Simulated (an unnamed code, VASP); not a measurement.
## Bi2Pd (Urvantsevite) in two plane-wave programs

Aim: how closely do two programs agree when they are given the same cell, functional and k mesh? The cell comes out of the VASP series on this material, whose earlier steps may have relaxed, scaled or displaced it; both programs get it as it stands.

Main program and level: unnamed code; plane waves, with VASP 6.6.1 beside it; relaxation of cell and atoms at PBEsol with D3(BJ).

### Step 1. The starting structure

Symmetry: I4/mmm, No. 139, tetragonal system. Conventional cell: a = 3.315 Å, b = 3.315 Å, c = 12.429 Å, α = 90.00°, β = 90.00°, γ = 90.00°. Nearest to Bi lie 4 Pd at 2.92 Å. Pd has 8 Bi at 2.92 Å nearest. Farther neighbours are not listed.

### Step 2. The unnamed code: relaxation of cell and atoms, PBEsol with D3(BJ)

The unnamed code runs on its default PAW (the set named soft_2) files.

The relaxed volume is the usual yardstick between codes: its relative difference is about their pressure difference at one cell divided by the bulk modulus.

input.yaml

```yaml
crystal:
  lattice:
    - [-1.6574339713, 1.6574339713, 6.2146410279]
    - [1.6574339713, -1.6574339713, 6.2146410279]
    - [1.6574339713, 1.6574339713, -6.2146410279]
  atoms:
    - { symbol: Bi, position: [0.6407075168, 0.6407075168, 0.0] }
    - { symbol: Bi, position: [0.3592924832, 0.3592924832, 0.0] }
    - { symbol: Pd, position: [0.0, 0.0, 0.0] }
hamiltonian:
  xc: pbesol
  pseudopotentials: { kind: paw }
  dispersion: d3bj
kpoints:
  mp_grid: { grid: [12, 12, 12] }
scf:
  occupations: { method: methfessel_paxton, width: 0.1 }
relax:
  f_tol: 0.01
  max_steps: 60
  cell: { stress_tol: 0.05 }
output:
  forces: true
  stress: true
```

Command:

```
dft run input.yaml --threads 4 --pin off --max-ram 9216MiB --backend cpu --events-out ev --progress --plain --runs-dir out
```

Numbers of over 12 decimals in the logs are rounded to 6 here.

The log of the run:

```text
basis.fft_grid_basis auto: the FFT boxes are laid along the combinations [[1, 0, 1], [0, 1, 1], [0, 0, 1]] of the cell's own vectors, 3.315, 3.315 and 6.642 Å long. The dense box has 24×24×45 points. Along the cell's own vectors, as sized, it would have 45×45×45, 3.52 times as many. Of the 16 symmetry operations that the crystal satisfies within crystal.symmetry.tolerance (time reversal apart; of a slab, those that k [...]
Engine: dft, x86_64-unknown-linux-gnu
Pseudopotentials: kind: paw
Pseudopotential: Bi, paw, valence charge 15, recommended cutoff 420 eV (normal), Bi.paw
Pseudopotential: Pd, paw, valence charge 18, recommended cutoff 420 eV (normal), Pd.paw
Functional definition: PBEsol
  exchange = pbesol_x
  correlation = pbesol_c
Crystal: 3 atoms, lattice volume = 68.289 Å³
Basis set: ecut = 420 eV, 1353 PW (Γ), FFT grids on a1+a3, a2+a3, a3, exchange–correlation on 48×48×90 points (8 copies of the dense FFT grid, shifted against one another)
Bands: 29, of which v1, the nominal top of the filled ones, is band 24 counted from 1 (23 counted from 0)
Symmetry: 16 space group operations
Space group: I4/mmm (ITA 139), of the structure as read, at distance tolerance 4.1e-5 Å
k-points: 163 of 1728
Non-local potential: Bi, projectors of the file, l = 0: 2, l = 1: 2, l = 2: 2, l = 3: 2
Non-local potential: Pd, projectors of the file, l = 0: 2, l = 1: 2, l = 2: 2, l = 3: 1
PAW form: soft (Blöchl's): semilocal exchange-correlation on the pseudo side does not see the compensation charge
PAW frozen core: Bi, regenerated for the run's functional, and the local potential with it (the file was generated under x = pbe(κ = 0.804, μ = 0.219515), c = pbe(β = 0.066725))
PAW frozen core: Pd, regenerated for the run's functional, and the local potential with it (the file was generated under x = pbe(κ = 0.804, μ = 0.219515), c = pbe(β = 0.066725))
PAW one-centre angular grid: Bi, 590 points (default); XC on 64 Gauss nodes
PAW one-centre angular grid: Pd, 590 points (default); XC on 64 Gauss nodes
Initial density: superposition of atomic densities (neutral atoms: chi_scale 0, normalization atom), corrected by the library's trained network
Initial wavefunctions: pseudopotential atomic-orbital guess
Functional: x = pbesol(κ = 0.804, μ = 0.123457), c = pbesol(β = 0.046)
SCF iter   1: F=—  HF=-31393.131676 eV  |F-HF|=—  |Δ(HF+E_count)|=         —  Δρ=7.83e-3  dr2=6.28e-2  ethr=1.77e-3  ⟨swp⟩=6.3  Hψ=19164  notcnv=0
preconditioner: auto → Kerker (q_TF=auto, 2.573 Å⁻¹)  [metal: Δε(μ)=0.051 eV  Ē_g=17.500 eV  σ=0.100 eV  W_gap=0.38  n_scr=20 (ndim 8)  ℏωp=28.4 eV  f_vac=0.000  D(μ)=0.76/eV (n_scr^D=2)]
SCF iter   2: F=—  HF=-31393.124028 eV  |F-HF|=—  |Δ(HF+E_count)|=   7.65e-3  S|Δr|=    0.00e0  Δρ=2.26e-3  dr2=2.47e-3  ethr=1.31e-4  ⟨swp⟩=2.0  Hψ=7129  notcnv=0
SCF iter   3: F=—  HF=-31393.123787 eV  |F-HF|=—  |Δ(HF+E_count)|=   2.41e-4  S|Δr|=    0.00e0  Δρ=1.04e-3  dr2=8.49e-4  ethr=5.14e-6  ⟨swp⟩=2.0  Hψ=5917  notcnv=0
SCF iter   4: F=—  HF=-31393.123641 eV  |F-HF|=—  |Δ(HF+E_count)|=   1.46e-4  S|Δr|=    0.00e0  Δρ=2.30e-4  dr2=9.10e-5  ethr=1.77e-6  ⟨swp⟩=2.5  Hψ=7384  notcnv=0
SCF iter   5: F=—  HF=-31393.123620 eV  |F-HF|=—  |Δ(HF+E_count)|=   2.09e-5  S|Δr|=    0.00e0  Δρ=4.38e-5  dr2=4.78e-6  ethr=1.90e-7  ⟨swp⟩=2.1  Hψ=5916  notcnv=0
SCF iter   6: F=—  HF=-31393.123619 eV  |F-HF|=—  |Δ(HF+E_count)|=   9.55e-7  S|Δr|=    0.00e0  Δρ=1.44e-5  dr2=3.56e-7  ethr=9.96e-9  ⟨swp⟩=2.0  Hψ=6031  notcnv=0
SCF iter   7: F=-31393.123619 eV  HF=-31393.123619 eV  |F-HF|=1.10e-8  |Δ(HF+E_count)|=   3.17e-8  S|Δr|=    0.00e0  Δρ=3.21e-6  dr2=1.73e-8  ethr=2.08e-10  ⟨swp⟩=5.0  Hψ=17941  notcnv=0
SCF 1 converged in 7 iterations: F = -31393.123619 eV  dr2 = 1.73e-8
  greatest PAW one-centre occupation: 0.999 electrons in one spin orbital (limit 2), on the Pd atom at site 2 (counted from 0), in its partial waves of l = 0
relax step   1: F+E_penalty+E_count = -31393.12361884 eV  Δ(F+E_penalty+E_count) = +0.000e0 eV  max|allowed force component| = 6.702e-3 eV/Å  Δτ_max = 0.0000 Å  P = -0.057 GPa  Ω = 68.289 Å³  (7 SCF iters, dr2 threshold 1.00e-7 eV, accepted)
[...]
relax step   2: F+E_penalty+E_count = -31393.12362979 eV  Δ(F+E_penalty+E_count) = -1.095e-5 eV  max|allowed force component| = 1.180e-2 eV/Å  Δτ_max = 0.0015 Å  P = +0.077 GPa  Ω = 68.230 Å³  energy of the carried Pulay correction = +1.486e-5 eV  (5 SCF iters, dr2 threshold 1.42e-8 eV, rejected (line search))
[...]
relax step   3: F+E_penalty+E_count = -31393.12363993 eV  Δ(F+E_penalty+E_count) = -2.109e-5 eV  max|allowed force component| = 8.027e-4 eV/Å  Δτ_max = 0.0004 Å  P = -0.002 GPa  Ω = 68.261 Å³  energy of the carried Pulay correction = +6.948e-6 eV  (7 SCF iters, accepted)
[...]
relax step   4: F+E_penalty+E_count = -31393.12363190 eV  Δ(F+E_penalty+E_count) = +8.030e-6 eV  max|allowed force component| = 8.012e-4 eV/Å  Δτ_max = 0.0000 Å  P = -0.002 GPa  Ω = 68.261 Å³  stress off target by 1.33e-2 GPa  SCF on the basis re-selected at this cell (its energy is not comparable with the rows above)  (3 SCF iters)
basis re-selected at this cell: Δ(F+E_penalty+E_count) = +8.030e-6 eV, ΔP = +0.000 GPa vs the last step (what re-selecting the basis moved, of the pressure what is left beyond the Pulay correction that the steps carried, after the strain that the cell walked since its last selection, with what the two solves' SCF thresholds leave and, on support functions, any second-order correction that the steps lacked; it is no m [...]
SCF converged after 3 iterations
Stability not checked: this state was not tested for a lower state beside it, because cold or Methfessel-Paxton smearing, or corrected tetrahedra, fill the levels in a way that the test cannot read (fill_not_monotonic; see scf.lower_state_search)
Free energy (F): -31393.123632 eV
Harris-Foulkes:  -31393.123632 eV  (|F-HF|=0.00e0)
Internal energy: -31393.124364 eV  (E = F + TS)
E sigma→0 (E₀):  -31393.123815 eV
Entropy (-TS):   0.000732 eV (0.244 meV/atom)
Fermi energy:    15.713488 eV
--- Per-component energies (eV) ---
  E_band       = -281.542302
  E_kinetic    = 1124.561903
  E_local      = -5138.961256  (includes V_loc(G=0)·N_el)
  E_nonlocal   = 1344.851868
  E_hartree    = 1898.529584
  E_xc         = -470.984263
  E_vxc        = -503.093405  (∫ρ·V_xc dr)
  E_paw        = -24705.155865  (= ΣΔE_a)
  E_vpaw       = -905.959690  (= ΣTr[D̂ρ^β])
  E_aug_tail   = -0.000739  (compensation charges beyond the density's cutoff)
  E_ewald      = -5444.632135
  E_disp       = -1.815489  (pairwise vdW)
  E_core_change = 0.482029  (= ΣΔE_core)
  E_smearing   = 0.000732  (= −TS)
  E_closure    = 0.000000  (closes the sum)
  Σ components = -31393.123632   (vs F -31393.123632, Δ=0.00e0)
--- Forces (eV/Å), atoms counted from 1 ---
  atom   1  Bi     0.00000000     0.00000000    -0.00080119
  atom   2  Bi     0.00000000     0.00000000     0.00080119
  atom   3  Pd    -0.00000000     0.00000000    -0.00000000
  max |Σ_I F_I| component: 3.16e-30 eV/Å
--- Stress (GPa, compression-positive) ---
       -0.009436       0.000000       0.000000
        0.000000      -0.009436       0.000000
        0.000000      -0.000000       0.013288
  P = ⅓ Tr σ = -0.0019 GPa (-0.019 kbar)
--- Relaxed structure (3 steps of the walk, 2 accepted, 1 SCFs on fresh bases) ---
  F+E_penalty+E_count = -31393.12363190 eV   max|allowed force component| = 8.012e-4 eV/Å   (the final SCF, on the basis selected at the relaxed cell)
  cell:  # Å, volume = 68.2610 Å³
    - [-1.656921, 1.656921, 6.215972]
    - [1.656921, -1.656921, 6.215972]
    - [1.656921, 1.656921, -6.215972]
  atoms:
    - { symbol: Bi, position: [0.640672, 0.640672, 0] }
    - { symbol: Bi, position: [0.359328, 0.359328, 0] }
    - { symbol: Pd, position: [0, 0, 0] }
```

Run time: 9.5 s. Hardware: 4 threads of Intel Xeon Platinum 8375C at 2.90GHz (Ice Lake), shared host; peak memory 0.64 GiB; 36 s of CPU time.

### Step 3. VASP: relaxation of cell and atoms, PBEsol with D3(BJ)

The same cell, functional, mesh and smearing now go to VASP, with its own data sets and cutoff.

Lines of VASP's logs that name or quote its potential files are left out.

INCAR

```
SYSTEM = Bi2Pd
PREC = Accurate
ENCUT = 450
EDIFF = 1E-06
NELM = 100
ISMEAR = 1
SIGMA = 0.1
LREAL = .FALSE.
ALGO = Normal
GGA = PS
IVDW = 12
NBANDS = 26
LORBIT = 11
LWAVE = .FALSE.
LCHARG = .FALSE.
KPAR = 2
IBRION = 2
NSW = 50
ISIF = 3
EDIFFG = -0.01
```

POSCAR

```
Bi2Pd
1.0
   -1.6574339713      1.6574339713      6.2146410279
    1.6574339713     -1.6574339713      6.2146410279
    1.6574339713      1.6574339713     -6.2146410279
Bi Pd
2 1
Direct
    0.6407075168      0.6407075168      0.0000000000
    0.3592924832      0.3592924832      0.0000000000
    0.0000000000      0.0000000000      0.0000000000
```

KPOINTS

```
Automatic mesh
0
Gamma
12 12 12
0 0 0
```

Potentials, in the order of the species: Bi_d and Pd (PBE family, release 64).

Command:

```
mpirun -np 2 vasp_std
```

The log of the run:

```text
[banner, memory and clock lines left out]
running    2 mpi-ranks, on    1 nodes
 distrk:  each k-point on    1 cores,    2 groups
 distr:  one band on    1 cores,    1 groups

 POSCAR found type information on POSCAR BiPd
 POSCAR found :  2 types and       3 ions
|                                                                             |
|               ----> ADVICE to this user running VASP <----                  |
|                                                                             |
|     You enforced a specific xc type in the INCAR file but a different       |
|     [... a line on the potential file left out ...]
|     I HOPE YOU KNOW WHAT YOU ARE DOING!                                     |
|                                                                             |

 LDA part: xc-table for (Slater+PW92), standard interpolation
 POSCAR, INCAR and KPOINTS ok, starting setup
 FFT: planning ... GRIDC
 FFT: planning ... GRID_SOFT
 FFT: planning ... GRID
 WAVECAR not read
 entering main loop
       N       E                     dE             d eps       ncg     rms          rms(c)
DAV:   1     0.397939825177E+03    0.39794E+03   -0.19279E+04  8518   0.177E+03
DAV:   2     0.195205394631E+02   -0.37842E+03   -0.37117E+03  8624   0.469E+02
DAV:   3    -0.142756438444E+02   -0.33796E+02   -0.33352E+02 10188   0.154E+02
DAV:   4    -0.153904917240E+02   -0.11148E+01   -0.11125E+01 10184   0.292E+01
DAV:   5    -0.154366200602E+02   -0.46128E-01   -0.46123E-01 11672   0.539E+00    0.507E+00
DAV:   6    -0.152668233928E+02    0.16980E+00   -0.34376E-01  9298   0.476E+00    0.259E+00
DAV:   7    -0.152314738729E+02    0.35350E-01   -0.16383E-01 10050   0.323E+00    0.110E+00
DAV:   8    -0.152212400372E+02    0.10234E-01   -0.62631E-02  9940   0.165E+00    0.357E-01
DAV:   9    -0.152204310719E+02    0.80897E-03   -0.57988E-03 11510   0.669E-01    0.677E-02
DAV:  10    -0.152203863095E+02    0.44762E-04   -0.52396E-04  9220   0.167E-01    0.251E-02
DAV:  11    -0.152203841258E+02    0.21837E-05   -0.54735E-05 10956   0.544E-02    0.342E-03
DAV:  12    -0.152203838276E+02    0.29819E-06   -0.27022E-06  7738   0.140E-02
   1 F= -.17034563E+02 E0= -.17034820E+02  d E =-.170346E+02
 curvature:   0.00 expect dE= 0.000E+00 dE for cont linesearch  0.000E+00
 trial: gam= 0.00000 g(F)=  0.123E-05 g(S)=  0.122E-04 ort = 0.000E+00 (trialstep = 0.100E+01)
 search vector abs. value=  0.134E-04
 reached required accuracy - stopping structural energy minimisation
```

OUTCAR, selected parts (step 3):

```text
ion  position               nearest neighbor table
   1  0.641  0.641  0.000-   3 2.92   3 2.92   3 2.92   3 2.92   2 3.50   2 3.59   2 3.59   2 3.59
                             2 3.59
   2  0.359  0.359  0.000-   3 2.92   3 2.92   3 2.92   3 2.92   1 3.50   1 3.59   1 3.59   1 3.59
                             1 3.59
   3  0.000  0.000  0.000-   1 2.92   1 2.92   1 2.92   2 2.92   1 2.92   2 2.92   2 2.92   2 2.92

  LATTYP: Found a body centered tetragonal cell.
 ALAT       =     3.3148679426
 C/A-ratio  =     3.7495557202

 Subroutine GETGRP returns: Found 16 space group operations
 (whereof 16 operations were pure point group operations)

The static configuration has the point symmetry D_4h.

 Found    163 irreducible k-points:

   k-points           NKPTS =    163   k-points in BZ     NKDIM =    163   number of bands    NBANDS=     26

   dimension x,y,z NGX =    48 NGY =   48 NGZ =   48
   dimension x,y,z NGXF=    96 NGYF=   96 NGZF=   96

   ENCUT  =  450.0 eV  33.07 Ry    5.75 a.u.  11.49 11.49 11.49*2*pi/ulx,y,z

   NELECT =      40.0000    total number of electrons

 k-points in reciprocal lattice and weights: Automatic mesh
   0.00000000  0.00000000  0.00000000       0.001
   0.08333333  0.00000000  0.00000000       0.005
   0.16666667  0.00000000 -0.00000000       0.005
   0.25000000  0.00000000 -0.00000000       0.005
   0.33333333  0.00000000 -0.00000000       0.005
   0.41666667  0.00000000 -0.00000000       0.005
   0.50000000  0.00000000 -0.00000000       0.002
   0.08333333  0.08333333  0.00000000       0.005
   0.16666667  0.08333333 -0.00000000       0.009
[...]
-0.41666667 -0.41666667  0.41666667       0.001
   0.50000000  0.50000000  0.50000000       0.001

 average (electrostatic) potential at core
       1-100.9663       2-100.9663       3 -70.8258

 E-fermi :  10.0482

 k-point     1 :       0.0000    0.0000    0.0000
  band No.  band energies     occupation
    ...
     14       5.8556      2.00000
     15       6.6420      2.00000
     16       6.6420      2.00000
     17       7.0610      2.00000
     18       7.3036      2.00000
     19      12.1988      0.00000
     20      12.6492      0.00000
     21      12.6492      0.00000
     22      13.0506      0.00000
     23      13.0506      0.00000
    ...

 k-point     2 :       0.0833    0.0000    0.0000
  band No.  band energies     occupation
    ...
     14       5.8773      2.00000
     15       6.5955      2.00000
     16       6.6705      2.00000
     17       7.0660      2.00000
     18       7.2400      2.00000
     19      11.1199     -0.00000
     20      11.7167     -0.00000
     21      12.7040      0.00000
     22      13.1023      0.00000
     23      13.2196      0.00000
    ...

 k-point     3 :       0.1667    0.0000   -0.0000
  band No.  band energies     occupation
    ...
     15       6.4565      2.00000
     16       6.7473      2.00000
     17       7.0769      2.00000
     18       7.0779      2.00000
     19       9.3173      2.00000
     20      10.2300     -0.02751
     21      12.8995      0.00000
     22      13.1899      0.00000
     23      13.6579      0.00000
     24      16.5483      0.00000
    ...

 Edisp (eV)   -1.81418

  Total       0.00448     0.00448     0.02678     0.00000     0.00000    -0.00000
  in kB       0.10506     0.10506     0.62821     0.00000     0.00000    -0.00000
  external pressure =        0.28 kB  Pullay stress =        0.00 kB

  energy-cutoff  :      450.00
  volume of cell :       68.29
      direct lattice vectors                 reciprocal lattice vectors
    -1.657433971  1.657433971  6.214641028     0.000000000  0.301671143  0.080455170
     1.657433971 -1.657433971  6.214641028     0.301671143  0.000000000  0.080455170
     1.657433971  1.657433971 -6.214641028     0.301671143  0.301671143  0.000000000

 POSITION                                       TOTAL-FORCE (eV/Angst)
 -----------------------------------------------------------------------------------
      0.00000      0.00000      7.96353         0.000000      0.000000      0.003569
      0.00000      0.00000      4.46575         0.000000      0.000000     -0.003569
      0.00000      0.00000      0.00000        -0.000000     -0.000000      0.000000
 -----------------------------------------------------------------------------------
    total drift:                                0.000000     -0.000000      0.000000

  FREE ENERGIE OF THE ION-ELECTRON SYSTEM (eV)
  ---------------------------------------------------
  free  energy   TOTEN  =       -17.0345633381 eV

  energy  without entropy=      -17.0353346133  energy(sigma->0) =      -17.03482043

 reached required accuracy - stopping structural energy minimisation

 total charge
# of ion       s       p       d       tot
------------------------------------------
    1        1.543   1.323   9.946  12.813
    2        1.543   1.323   9.946  12.813
    3        0.415   0.417   8.635   9.466
--------------------------------------------------
tot          3.501   3.064  28.527  35.092

[... 3 further parts left out ...]
```

Dispersion corrections of this kind ignore metallic screening and tend to overbind metals. The run keeps the 16 symmetry operations of its start, so it cannot find a distortion of lower symmetry.

### Step 4. Side by side

Known differences besides the PAW data sets themselves: both relaxations stop at a tolerance, which leaves soft axes loose, and VASP keeps its plane-wave basis; the data sets hold 48 valence electrons in the unnamed code (default PAW (the set named soft_2) files) and 40 in VASP; the cutoff is 420 eV in the unnamed code and 450 eV in VASP; the unnamed code makes its cores anew for this functional, VASP keeps those of its PBE data sets; VASP leaves aspherical gradient terms in its spheres out (LASPH is not set), the unnamed code keeps them; the unnamed code adds a Pulay correction to the stress that steers its cell, VASP none. Total energies have different zeros and are not compared.

The two programs side by side:

```
                                         quantity  unnamed  VASP  difference
                                      volume (Å³)   68.26  68.29     -0.04 %
edge a after relaxation, in the typed setting (Å)   6.643  6.642     +0.02 %
```

The walks stopped with 0.00 GPa left in the unnamed code and 0.03 GPa in VASP; each walk ends within a tolerance, so the volume difference is uncertain by about these residues over the bulk modulus, most in soft cells.

### Step 5. What came out

```yaml
difference_in_volume_relaxation_of_cell_and_atoms_pbesol_with_d3_bj: -0.040 %
```

**Reading.** The difference in volume is -0.040 % (relaxation of cell and atoms, PBEsol with D3(BJ)), within the 1.2 % picked in this series as the mark of a large difference, as far as the stopping tolerances let one tell. Differences of this kind measure data sets and numerical settings, not the functional's error against experiment.

[Lines on the potential files, build, host, timing and source positions are cut from VASP's logs without a mark.]

[Logs are printed without paths, hosts, clocks, repeated set-up lines and the standing remarks that a program may print on its own settings, such as how far it seeks lower states.]

[Hosts, paths, dates, database ids (printed as entryN), source tags and the programs' standing remarks are cut or masked in the printed files.]
